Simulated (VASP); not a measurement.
# Na3Bi (P6_3/mmc) in VASP: single point with PBE

Aim: the single point of Na3Bi with PBE.

Program: VASP 6.6.1. These are calculated values, not measurements. Logs are shortened: lines on timing, memory, paths and dates and some standing lists are left out, and cuts for length are marked.

## (1) The cell of the first run

It takes space group P6_3/mmc (No. 194, hexagonal). Conventional cell: a = 5.420 Å, b = 5.420 Å, c = 9.653 Å, α = 90.00°, β = 90.00°, γ = 120.00°. Within 4.2 Å of Na (site symmetry 3m) lie 4 Bi at 3.21 to 3.52 Å and 7 Na at 3.23 to 3.52 Å. Within 4.1 Å of Na (site symmetry -6m2) lie 3 Bi at 3.13 Å and 6 Na at 3.52 Å. Bi (site symmetry -6m2) has 11 Na at 3.13 to 3.52 Å within 4.1 Å.

## (2) Single point, PBE

INCAR

```
ALGO = Fast
EDIFF = 1E-6
ENCUT = 520
GGA = PE
ISIF = 2
ISMEAR = 0
LASPH = T
LCHARG = F
LREAL = F
LWAVE = F
NBANDS = 46
NELM = 100
PREC = Accurate
SIGMA = 0.1
```

KPOINTS

```
k-points
0
Gamma
  6 6 2
```

POSCAR

```
Na3Bi
1.0
    5.4200400000      0.0000000000      0.0000000000
   -2.7100200000      4.6938920000      0.0000000000
    0.0000000000      0.0000000000      9.6533640000
Na Bi
6 2
Direct
    0.3333330000      0.6666670000      0.9172930000
    0.6666670000      0.3333330000      0.4172930000
    0.0000000000      0.0000000000      0.2500000000
    0.0000000000      0.0000000000      0.7500000000
    0.3333330000      0.6666670000      0.5827070000
    0.6666670000      0.3333330000      0.0827070000
    0.6666670000      0.3333330000      0.7500000000
    0.3333330000      0.6666670000      0.2500000000
```

Potentials or basis: VASP PAW PBE potentials, release 64 (Na_pv, Bi_d).

Started as:

```sh
cat potpaw_PBE.64/Na_pv/POTCAR potpaw_PBE.64/Bi_d/POTCAR > POTCAR
mpirun -np 1 vasp_std > vasp.out
```

OUTCAR:

```text
EDIFF = 1E-6
   ENCUT = 520
   GGA = PE
   ISIF = 2
   ISMEAR = 0
   LASPH = T
   LREAL = F
   NELM = 100
   PREC = Accurate

 ion  position               nearest neighbor table
   1  0.333  0.667  0.917-   8 3.21
   2  0.667  0.333  0.417-   7 3.21
   3  0.000  0.000  0.250-   8 3.13   8 3.13   8 3.13
   4  0.000  0.000  0.750-   7 3.13   7 3.13   7 3.13
   5  0.333  0.667  0.583-   8 3.21
   6  0.667  0.333  0.083-   7 3.21
   7  0.667  0.333  0.750-   4 3.13   4 3.13   4 3.13   6 3.21   2 3.21
   8  0.333  0.667  0.250-   3 3.13   3 3.13   3 3.13   5 3.21   1 3.21

  LATTYP: Found a hexagonal cell.
 ALAT       =     5.4200400000
 C/A-ratio  =     1.7810503244

  Lattice vectors:

 A1 = (   5.4200400000,   0.0000000000,   0.0000000000)
 A2 = (  -2.7100200000,   4.6938920000,   0.0000000000)
 A3 = (   0.0000000000,   0.0000000000,   9.6533640000)

Analysis of symmetry for initial positions (statically):
=====================================================================
 Subroutine PRICEL returns:
 Original cell was already a primitive cell.

 Routine SETGRP: Setting up the symmetry group for a
 hexagonal supercell.

 Subroutine GETGRP returns: Found 24 space group operations
 (whereof 12 operations were pure point group operations)
 out of a pool of 24 trial point group operations.

The static configuration has the point symmetry D_3d.
 The point group associated with its full space group is D_6h.

Analysis of symmetry for dynamics (positions and initial velocities):
=====================================================================
 Subroutine PRICEL returns:
 Original cell was already a primitive cell.

 Routine SETGRP: Setting up the symmetry group for a
 hexagonal supercell.

 Subroutine GETGRP returns: Found 24 space group operations
 (whereof 12 operations were pure point group operations)
 out of a pool of 24 trial point group operations.

The dynamic configuration has the point symmetry D_3d.
 The point group associated with its full space group is D_6h.

 Subroutine INISYM returns: Found 24 space group operations
 (whereof 12 operations are pure point group operations),
 and found     1 'primitive' translations

----------------------------------------------------------------------------------------

                                     Primitive cell

  volume of cell :     245.5920

  direct lattice vectors                    reciprocal lattice vectors
     5.420040000  0.000000000  0.000000000     0.184500483  0.106521411  0.000000000
    -2.710020000  4.693892000  0.000000000     0.000000000  0.213042822  0.000000000
     0.000000000  0.000000000  9.653364000     0.000000000  0.000000000  0.103590831

  length of vectors
     5.420040000  5.420039715  9.653364000     0.213042811  0.213042822  0.103590831

  position of ions in fractional coordinates (direct lattice)
     0.333333000  0.666667000  0.917293000
     0.666667000  0.333333000  0.417293000
     0.000000000  0.000000000  0.250000000
     0.000000000  0.000000000  0.750000000
     0.333333000  0.666667000  0.582707000
     0.666667000  0.333333000  0.082707000
     0.666667000  0.333333000  0.750000000
     0.333333000  0.666667000  0.250000000

  ion indices of the primitive-cell ions
   primitive index   ion index
                 1           1
                 2           2
                 3           3
                 4           4
                 5           5
                 6           6
                 7           7
                 8           8

----------------------------------------------------------------------------------------

 KPOINTS: k-points

Automatic generation of k-mesh.
 Grid dimensions read from file:
 generate k-points for:    6    6    2

 Generating k-lattice:

  Cartesian coordinates                     Fractional coordinates (reciprocal lattice)
     0.030750081  0.017753569  0.000000000     0.166666667 -0.000000000  0.000000000
     0.000000000  0.035507137  0.000000000     0.000000000  0.166666667  0.000000000
     0.000000000  0.000000000  0.051795416     0.000000000  0.000000000  0.500000000

  Length of vectors
     0.035507135  0.035507137  0.051795416

  Shift w.r.t. Gamma in fractional coordinates (k-lattice)
     0.000000000  0.000000000  0.000000000

 Subroutine IBZKPT returns following result:
 ===========================================

 Found     14 irreducible k-points:

 Following reciprocal coordinates:
            Coordinates               Weight
  0.000000  0.000000  0.000000      1.000000
  0.166667  0.000000  0.000000      6.000000
  0.333333  0.000000  0.000000      6.000000
  0.500000 -0.000000  0.000000      3.000000
  0.166667  0.166667  0.000000      6.000000
  0.333333  0.166667  0.000000     12.000000
  0.333333  0.333333  0.000000      2.000000
  0.000000  0.000000  0.500000      1.000000
  0.166667  0.000000  0.500000      6.000000
  0.333333  0.000000  0.500000      6.000000
  0.500000 -0.000000  0.500000      3.000000
  0.166667  0.166667  0.500000      6.000000
  0.333333  0.166667  0.500000     12.000000
  0.333333  0.333333  0.500000      2.000000
   k-points           NKPTS =     14   k-points in BZ     NKDIM =     14   number of bands    NBANDS=     46
   number of dos      NEDOS =    301   number of ions     NIONS =      8
   total plane-waves  NPLWV = 115200
   dimension x,y,z NGX =    40 NGY =   40 NGZ =   72
   dimension x,y,z NGXF=    80 NGYF=   80 NGZF=  144
   ions per type =               6   2
   NGX,Y,Z   is equivalent  to a cutoff of  12.27, 12.27, 12.40 a.u.
   NGXF,Y,Z  is equivalent  to a cutoff of  24.54, 24.54, 24.80 a.u.
 SYSTEM =  unknown system
   PREC   = accura    normal or accurate (medium, high low for compatibility)
   ISTART =      0    job   : 0-new  1-cont  2-samecut
   ICHARG =      2    charge: 1-file 2-atom 10-const
   ISPIN  =      1    spin polarized calculation?
   LNONCOLLINEAR =      F non collinear calculations
   LSORBIT =      F    spin-orbit coupling
   LASPH  =      T    aspherical Exc in radial PAW
   ENCUT  =  520.0 eV  38.22 Ry    6.18 a.u.  10.08 10.08 17.95*2*pi/ulx,y,z
   NELM   =    100;   NELMIN=  2; NELMDL= -5     # of ELM steps
   EDIFF  = 0.1E-05   stopping-criterion for ELM
   LREAL  =      F    real-space projection
   EDIFFG = 0.1E-04   stopping-criterion for IOM
   NSW    =      0    number of steps for IOM
   IBRION =     -1    ionic relax: 0-MD 1-quasi-New 2-CG
   NFREE  =      0    steps in history (QN), initial steepest desc. (CG)
   ISIF   =      2    stress and relaxation
   ISYM   =      2    0-nonsym 1-usesym 2-fastsym
   POTIM  = 0.5000    time-step for ionic-motion
   TEBEG  =    0.0;   TEEND  =   0.0 temperature during run
   PSTRESS=    0.0 pullay stress
   NELECT =      72.0000    total number of electrons
   NUPDOWN=      -1.0000    fix difference up-down
   EMIN   =  10.00;   EMAX   =-10.00  energy-range for DOS
   EFERMI =   0.00;   METHOD = LEGACY
   ISMEAR =     0;   SIGMA  =   0.10  broadening in eV -4-tet -1-fermi 0-gaus
   EFERMI_NEDOS =   21; number of points for ismear=-14 and -15
   IALGO  =     68    algorithm
   IMIX   =      4    mixing-type and parameters
     AMIX     =   0.40;   BMIX     =  1.00
     AMIX_MAG =   1.60;   BMIX_MAG =  1.00
  volume/ion in A,a.u.               =      30.70       207.17
  Fermi-wavevector in a.u.,A,eV,Ry     =   1.087546  2.055164 16.092372  1.182756
  Thomas-Fermi vector in A             =   2.223708
   LORBIT       =      0    0 simple, 1 ext, 2 COOP (PROOUT), +10 PAW based schemes
   GGA     = PE    functional components
   LHFCALC =     F    Hartree Fock is set to
   AEXX    =    0.0000 exact exchange contribution
   IVDW    =     0    specifies the selected vdW correction
   LEPSILON=     F    determine dielectric tensor
   LRPA    =     F    only Hartree local field effects (RPA)
 non-spin polarized calculation
 RMM-DIIS sequential band-by-band and
 Gauss-broadening in eV      SIGMA  =   0.10
  energy-cutoff  :      520.00
  volume of cell :      245.59
 maximum number of plane-waves:      6636
   NGX = 21   NGY = 21   NGZ = 35

 number of electron      71.9999975 magnetization

 Free energy of the ion-electron system (eV)
  ---------------------------------------------------
  ext. energy  EPLUGINS =         0.00000000
  ---------------------------------------------------
  free energy    TOTEN  =       -18.74845332 eV

  energy without entropy =      -18.74529936  energy(sigma->0) =      -18.74687634

 E-fermi :   1.8503     XC(G=0):  -7.6860

 val. band max:        1.8092456816   @ k =   0.0000   0.0000   0.0000
 cond. band min:       2.7501310504   @ k =   0.1667   0.0000   0.0000
 fundamental gap:      0.9408853687
 Fermi energy:         1.8502553421

 k-point     1 :       0.0000    0.0000    0.0000
  band No.  band energies     occupation
      1     -22.3927      2.00000
      2     -22.3918      2.00000
      3     -22.3918      2.00000
      4     -22.3867      2.00000
      5     -22.3867      2.00000
      6     -22.3866      2.00000
[... 38 lines left out ...]
     45       6.6993      0.00000
     46       6.6996      0.00000

 k-point     2 :       0.1667    0.0000    0.0000
  band No.  band energies     occupation
      1     -22.3937      2.00000
      2     -22.3930      2.00000
      3     -22.3924      2.00000
      4     -22.3872      2.00000
      5     -22.3865      2.00000
      6     -22.3848      2.00000
[... 38 lines left out ...]
     45       6.0480      0.00000
     46       6.5186      0.00000

 k-point     3 :       0.3333    0.0000    0.0000
  band No.  band energies     occupation
      1     -22.3959      2.00000
      2     -22.3942      2.00000
      3     -22.3935      2.00000
      4     -22.3882      2.00000
      5     -22.3859      2.00000
      6     -22.3818      2.00000
[... 528 lines left out ...]
     45       7.3506      0.00000
     46       7.3506      0.00000

 k-point    14 :       0.3333    0.3333    0.5000
  band No.  band energies     occupation
      1     -22.3936      2.00000
      2     -22.3936      2.00000
      3     -22.3925      2.00000
      4     -22.3925      2.00000
      5     -22.3861      2.00000
      6     -22.3861      2.00000
[... 38 lines left out ...]
     45       6.9432      0.00000
     46       6.9432      0.00000

------------------------ aborting loop because EDIFF is reached ----------------------------------------

  FORCE on cell =-STRESS in cart. coord.  units (eV):
  Direction    XX          YY          ZZ          XY          YZ          ZX
  --------------------------------------------------------------------------------------
  -------------------------------------------------------------------------------------
  Total        0.9248822      0.9248821      0.7823281      0.0000000      0.0000000      0.0000000
  in kB        6.0336868      6.0336859      5.1037010      0.0000000      0.0000000      0.0000000
  external PRESSURE =       5.7236912 kB  Pullay stress =       0.0000000 kB

 VOLUME and BASIS-vectors are now :
 -----------------------------------------------------------------------------
  energy-cutoff  :      520.00
  volume of cell :      245.59
      direct lattice vectors                 reciprocal lattice vectors
     5.420040000  0.000000000  0.000000000     0.184500483  0.106521411  0.000000000
    -2.710020000  4.693892000  0.000000000     0.000000000  0.213042822  0.000000000
     0.000000000  0.000000000  9.653364000     0.000000000  0.000000000  0.103590831

 POSITION                                       TOTAL-FORCE (eV/Angst)
 -----------------------------------------------------------------------------------
     -0.00000      3.12926      8.85496         0.000000     -0.000000      0.002694
      2.71002      1.56463      4.02828        -0.000000      0.000000      0.002694
      0.00000      0.00000      2.41334         0.000000     -0.000000      0.000000
      0.00000      0.00000      7.24002         0.000000     -0.000000      0.000000
     -0.00000      3.12926      5.62508         0.000000     -0.000000     -0.002694
      2.71002      1.56463      0.79840        -0.000000      0.000000     -0.002694
      2.71002      1.56463      7.24002        -0.000000      0.000000      0.000000
     -0.00000      3.12926      2.41334         0.000000     -0.000000      0.000000
 -----------------------------------------------------------------------------------
    total drift:                               -0.001216     -0.000279     -0.000007

  FREE ENERGIE OF THE ION-ELECTRON SYSTEM (eV)
  ---------------------------------------------------
  free  energy   TOTEN  =       -18.7484533190 eV

  energy  without entropy=      -18.7452993607  energy(sigma->0) =      -18.74687634
```

It took 3 min on 1 thread of Intel Xeon Platinum 8259CL at 2.50GHz (Skylake/Cascade Lake), shared host; peak memory 0.39 GiB.

What came out:

```
Free energy            : -18.7485 eV
Pressure               : 0.6 GPa
Band gap on the k mesh : zero (filled and empty bands touch)
```

Forces in eV/Å, atoms in the order of the input:
```
Na   0.000  0.000  0.003
Na   0.000  0.000  0.003
Na   0.000  0.000  0.000
Na   0.000  0.000  0.000
Na   0.000  0.000 -0.003
Na   0.000  0.000 -0.003
Bi   0.000  0.000  0.000
Bi   0.000  0.000  0.000
```

Stress tensor (GPa, compression positive):
```
0.60 0.00 0.00
0.00 0.60 0.00
0.00 0.00 0.51
```

Levels at points of the mesh, in eV from the Fermi level:
```tsv
k point	band 32	band 33	band 34	band 35	band 36	band 37	band 38	band 39	band 40	band 41
(0.00, 0.00, 0.00)	-0.29	-0.25	-0.21	-0.21	-0.04	-0.04	1.35	3.50	3.64	3.64
(0.50, 0.00, 0.00)	-2.00	-1.37	-0.80	-0.78	-0.38	1.63	1.71	1.76	3.48	3.82
(0.00, 0.00, 0.50)	-1.79	-0.13	-0.13	-0.13	-0.13	1.16	1.16	3.43	3.43	3.72
(0.50, 0.00, 0.50)	-2.29	-0.79	-0.79	-0.60	-0.60	1.18	1.18	2.69	2.69	4.04
```

Caveat: spin-orbit coupling is left out, which moves the levels of the heavy elements.

The gap in the log of VASP goes by the Fermi energy; the results here count the filled bands.